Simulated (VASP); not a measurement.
# SrMg (Pm-3m) in VASP: single point with r2SCAN

Aim: the single point of SrMg with r2SCAN.

All numbers are computed with VASP 6.6.1; they aren't measurements. Logs are shortened: lines on timing, memory, paths and dates and some standing lists are left out, and cuts for length are marked.

### Step 1. The cell of the first run

Symmetry: Pm-3m, No. 221, cubic system. Conventional cell: a = 3.900 Å, b = 3.900 Å, c = 3.900 Å, α = 90.00°, β = 90.00°, γ = 90.00°. Sr (site symmetry m-3m) has 8 Mg at 3.38 Å and 6 Sr at 3.90 Å within 4.4 Å. Mg (site symmetry m-3m) has 8 Sr at 3.38 Å and 6 Mg at 3.90 Å within 4.4 Å.

### Step 2. Single point, r2SCAN

POSCAR

```
SrMg
1.0
    3.9000000000      0.0000000000      0.0000000000
    0.0000000000      3.9000000000      0.0000000000
    0.0000000000      0.0000000000      3.9000000000
Sr Mg
1 1
Direct
    0.5000000000      0.5000000000      0.5000000000
    0.0000000000      0.0000000000      0.0000000000
```

INCAR.step1

```
SYSTEM = SrMg
PREC     = Accurate       ! precision mode
ENCUT    = 920            ! plane-wave cutoff, eV
ISMEAR   = 0              ! smearing method
SIGMA    = 0.1            ! smearing width, eV
LREAL    = .FALSE.        ! projectors in reciprocal space
LASPH    = .TRUE.         ! aspherical terms in the spheres
NELM     = 120            ! most SCF steps
NBANDS   = 17             ! bands
GGA      = PE             ! functional
ALGO     = Normal         ! electronic algorithm
EDIFF    = 1E-5           ! SCF threshold, eV
LWAVE    = .TRUE.         ! write WAVECAR
LCHARG   = .FALSE.        ! write CHGCAR
GGA_COMPAT= .FALSE.
```

INCAR.step2

```
SYSTEM = SrMg
PREC     = Accurate       ! precision mode
ENCUT    = 920            ! plane-wave cutoff, eV
EDIFF    = 1E-6           ! SCF threshold, eV
ISMEAR   = 0              ! smearing method
SIGMA    = 0.1            ! smearing width, eV
LREAL    = .FALSE.        ! projectors in reciprocal space
LASPH    = .TRUE.         ! aspherical terms in the spheres
NELM     = 120            ! most SCF steps
ALGO     = Normal         ! electronic algorithm
ISIF     = 2              ! what is computed and relaxed
LWAVE    = .FALSE.        ! write WAVECAR
LCHARG   = .FALSE.        ! write CHGCAR
METAGGA  = R2SCAN         ! meta-GGA
LMIXTAU  = .TRUE.       
NBANDS   = 17             ! bands
ISTART   = 1            
GGA_COMPAT= .FALSE.
```

KPOINTS

```
Automatic mesh
0
G
  1 1 1
  0 0 0
```

Potentials or basis: VASP PAW PBE potentials, release 64 (Sr_sv, Mg_sv).

Run with:

```sh
$ cat potpaw_PBE.64/Sr_sv/POTCAR potpaw_PBE.64/Mg_sv/POTCAR > POTCAR
$ cp INCAR.step1 INCAR
$ mpirun -np 1 vasp_gam > vasp.out
$ cp INCAR.step2 INCAR
$ mpirun -np 1 vasp_gam > vasp.out
```

OUTCAR:

```text
SYSTEM = SrMg
   PREC = Accurate
   ENCUT = 920
   EDIFF = 1E-6
   ISMEAR = 0
   LREAL = .FALSE.
   LASPH = .TRUE.
   NELM = 120
   ISIF = 2
   METAGGA = R2SCAN
   ISTART = 1

 ion  position               nearest neighbor table
   1  0.500  0.500  0.500-   2 3.38   2 3.38   2 3.38   2 3.38   2 3.38   2 3.38   2 3.38   2 3.38

   2  0.000  0.000  0.000-   1 3.38   1 3.38   1 3.38   1 3.38   1 3.38   1 3.38   1 3.38   1 3.38

  LATTYP: Found a simple cubic cell.
 ALAT       =     3.9000000000

  Lattice vectors:

 A1 = (   3.9000000000,   0.0000000000,   0.0000000000)
 A2 = (   0.0000000000,   3.9000000000,   0.0000000000)
 A3 = (   0.0000000000,   0.0000000000,   3.9000000000)

Analysis of symmetry for initial positions (statically):
=====================================================================
 Subroutine PRICEL returns:
 Original cell was already a primitive cell.

 Routine SETGRP: Setting up the symmetry group for a
 simple cubic supercell.

 Subroutine GETGRP returns: Found 48 space group operations
 (whereof 48 operations were pure point group operations)
 out of a pool of 48 trial point group operations.

The static configuration has the point symmetry O_h .

Analysis of symmetry for dynamics (positions and initial velocities):
=====================================================================
 Subroutine PRICEL returns:
 Original cell was already a primitive cell.

 Routine SETGRP: Setting up the symmetry group for a
 simple cubic supercell.

 Subroutine GETGRP returns: Found 48 space group operations
 (whereof 48 operations were pure point group operations)
 out of a pool of 48 trial point group operations.

The dynamic configuration has the point symmetry O_h .

 Subroutine INISYM returns: Found 48 space group operations
 (whereof 48 operations are pure point group operations),
 and found     1 'primitive' translations

----------------------------------------------------------------------------------------

                                     Primitive cell

  volume of cell :      59.3190

  direct lattice vectors                    reciprocal lattice vectors
     3.900000000  0.000000000  0.000000000     0.256410256  0.000000000  0.000000000
     0.000000000  3.900000000  0.000000000     0.000000000  0.256410256  0.000000000
     0.000000000  0.000000000  3.900000000     0.000000000  0.000000000  0.256410256

  length of vectors
     3.900000000  3.900000000  3.900000000     0.256410256  0.256410256  0.256410256

  position of ions in fractional coordinates (direct lattice)
     0.500000000  0.500000000  0.500000000
     0.000000000  0.000000000  0.000000000

  ion indices of the primitive-cell ions
   primitive index   ion index
                 1           1
                 2           2

----------------------------------------------------------------------------------------

 KPOINTS: Automatic mesh

Automatic generation of k-mesh.
 Grid dimensions read from file:
 generate k-points for:    1    1    1

 Generating k-lattice:

  Cartesian coordinates                     Fractional coordinates (reciprocal lattice)
     0.256410256  0.000000000  0.000000000     1.000000000  0.000000000  0.000000000
     0.000000000  0.256410256  0.000000000     0.000000000  1.000000000  0.000000000
     0.000000000  0.000000000  0.256410256     0.000000000  0.000000000  1.000000000

  Length of vectors
     0.256410256  0.256410256  0.256410256

  Shift w.r.t. Gamma in fractional coordinates (k-lattice)
     0.000000000  0.000000000  0.000000000

 Subroutine IBZKPT returns following result:
 ===========================================

 Found      1 irreducible k-points:

 Following reciprocal coordinates:
            Coordinates               Weight
  0.000000  0.000000  0.000000      1.000000
   k-points           NKPTS =      1   k-points in BZ     NKDIM =      1   number of bands    NBANDS=     17
   number of dos      NEDOS =    301   number of ions     NIONS =      2
   total plane-waves  NPLWV =  64000
   dimension x,y,z NGX =    40 NGY =   40 NGZ =   40
   dimension x,y,z NGXF=    80 NGYF=   80 NGZF=   80
   ions per type =               1   1
   NGX,Y,Z   is equivalent  to a cutoff of  17.05, 17.05, 17.05 a.u.
   NGXF,Y,Z  is equivalent  to a cutoff of  34.10, 34.10, 34.10 a.u.
 SYSTEM =  SrMg
   PREC   = accura    normal or accurate (medium, high low for compatibility)
   ISTART =      1    job   : 0-new  1-cont  2-samecut
   ICHARG =      0    charge: 1-file 2-atom 10-const
   ISPIN  =      1    spin polarized calculation?
   LNONCOLLINEAR =      F non collinear calculations
   LSORBIT =      F    spin-orbit coupling
   LASPH  =      T    aspherical Exc in radial PAW
   ENCUT  =  920.0 eV  67.62 Ry    8.22 a.u.   9.65  9.65  9.65*2*pi/ulx,y,z
   NELM   =    120;   NELMIN=  2; NELMDL=  0     # of ELM steps
   EDIFF  = 0.1E-05   stopping-criterion for ELM
   LREAL  =      F    real-space projection
   EDIFFG = 0.1E-04   stopping-criterion for IOM
   NSW    =      0    number of steps for IOM
   IBRION =     -1    ionic relax: 0-MD 1-quasi-New 2-CG
   NFREE  =      0    steps in history (QN), initial steepest desc. (CG)
   ISIF   =      2    stress and relaxation
   ISYM   =      2    0-nonsym 1-usesym 2-fastsym
   POTIM  = 0.5000    time-step for ionic-motion
   TEBEG  =    0.0;   TEEND  =   0.0 temperature during run
   PSTRESS=    0.0 pullay stress
   NELECT =      20.0000    total number of electrons
   NUPDOWN=      -1.0000    fix difference up-down
   EMIN   =  10.00;   EMAX   =-10.00  energy-range for DOS
   EFERMI =   0.00;   METHOD = LEGACY
   ISMEAR =     0;   SIGMA  =   0.10  broadening in eV -4-tet -1-fermi 0-gaus
   EFERMI_NEDOS =   21; number of points for ismear=-14 and -15
   IALGO  =     38    algorithm
   IMIX   =      4    mixing-type and parameters
     AMIX     =   0.40;   BMIX     =  1.00
     AMIX_MAG =   1.60;   BMIX_MAG =  1.00
  volume/ion in A,a.u.               =      29.66       200.15
  Fermi-wavevector in a.u.,A,eV,Ry     =   1.139428  2.153207 17.664392  1.298296
  Thomas-Fermi vector in A             =   2.276131
   LORBIT       =      0    0 simple, 1 ext, 2 COOP (PROOUT), +10 PAW based schemes
   METAGGA = R2SCAN    functional components
   LHFCALC =     F    Hartree Fock is set to
   AEXX    =    0.0000 exact exchange contribution
   IVDW    =     0    specifies the selected vdW correction
   LEPSILON=     F    determine dielectric tensor
   LRPA    =     F    only Hartree local field effects (RPA)
 non-spin polarized calculation
 Gauss-broadening in eV      SIGMA  =   0.10
  energy-cutoff  :      920.00
  volume of cell :       59.32
 maximum number of plane-waves:      1896
 NGX is ok and might be reduce to    40
   NGX = 19   NGY = 19   NGZ = 19

 number of electron      20.0000001 magnetization

 Free energy of the ion-electron system (eV)
  ---------------------------------------------------
  ext. energy  EPLUGINS =         0.00000000
  ---------------------------------------------------
  free energy    TOTEN  =       -20.07123977 eV

  energy without entropy =      -19.95840185  energy(sigma->0) =      -20.01482081

 E-fermi :   3.6266     XC(G=0):  -9.2185

 val. band max:        3.6266304697   @ k =   0.0000   0.0000   0.0000
 cond. band min:       3.6266306724   @ k =   0.0000   0.0000   0.0000
 fundamental gap:      0.0000002027
 Fermi energy:         3.6266305710

 k-point     1 :       0.0000    0.0000    0.0000
  band No.  band energies     occupation
      1     -78.4007      2.00000
      2     -43.5126      2.00000
      3     -43.5126      2.00000
      4     -43.5126      2.00000
      5     -32.7082      2.00000
      6     -14.1453      2.00000
[... 9 lines left out ...]
     16       9.2981      0.00000
     17       9.2981      0.00000

------------------------ aborting loop because EDIFF is reached ----------------------------------------

  FORCE on cell =-STRESS in cart. coord.  units (eV):
  Direction    XX          YY          ZZ          XY          YZ          ZX
  --------------------------------------------------------------------------------------
  -------------------------------------------------------------------------------------
  Total       -1.0365279     -1.0365279     -1.0365279     -0.0000000     -0.0000000      0.0000000
  in kB      -27.9961144    -27.9961144    -27.9961144     -0.0000000     -0.0000000      0.0000000
  external PRESSURE =     -27.9961144 kB  Pullay stress =       0.0000000 kB

 VOLUME and BASIS-vectors are now :
 -----------------------------------------------------------------------------
  energy-cutoff  :      920.00
  volume of cell :       59.32
      direct lattice vectors                 reciprocal lattice vectors
     3.900000000  0.000000000  0.000000000     0.256410256  0.000000000  0.000000000
     0.000000000  3.900000000  0.000000000     0.000000000  0.256410256  0.000000000
     0.000000000  0.000000000  3.900000000     0.000000000  0.000000000  0.256410256

 POSITION                                       TOTAL-FORCE (eV/Angst)
 -----------------------------------------------------------------------------------
      1.95000      1.95000      1.95000         0.000000      0.000000      0.000000
      0.00000      0.00000      0.00000         0.000000      0.000000      0.000000
 -----------------------------------------------------------------------------------
    total drift:                               -0.000000      0.000000     -0.000000

  FREE ENERGIE OF THE ION-ELECTRON SYSTEM (eV)
  ---------------------------------------------------
  free  energy   TOTEN  =       -20.0712397664 eV

  energy  without entropy=      -19.9584018497  energy(sigma->0) =      -20.01482081
```

It took 31 s on 1 thread of AMD EPYC 7R13 (Zen 3), shared host; peak memory 0.21 GiB.

What came out:

* Free energy: -20.0712 eV
* Pressure: -2.8 GPa
* Band gap on the k mesh: zero (filled and empty bands touch)

Caveat: the k points lie up to 1.61 Å⁻¹ apart, too coarse for converged energies, forces and pressures; the PAW data sets were made with another functional, which shifts forces and pressure a little.
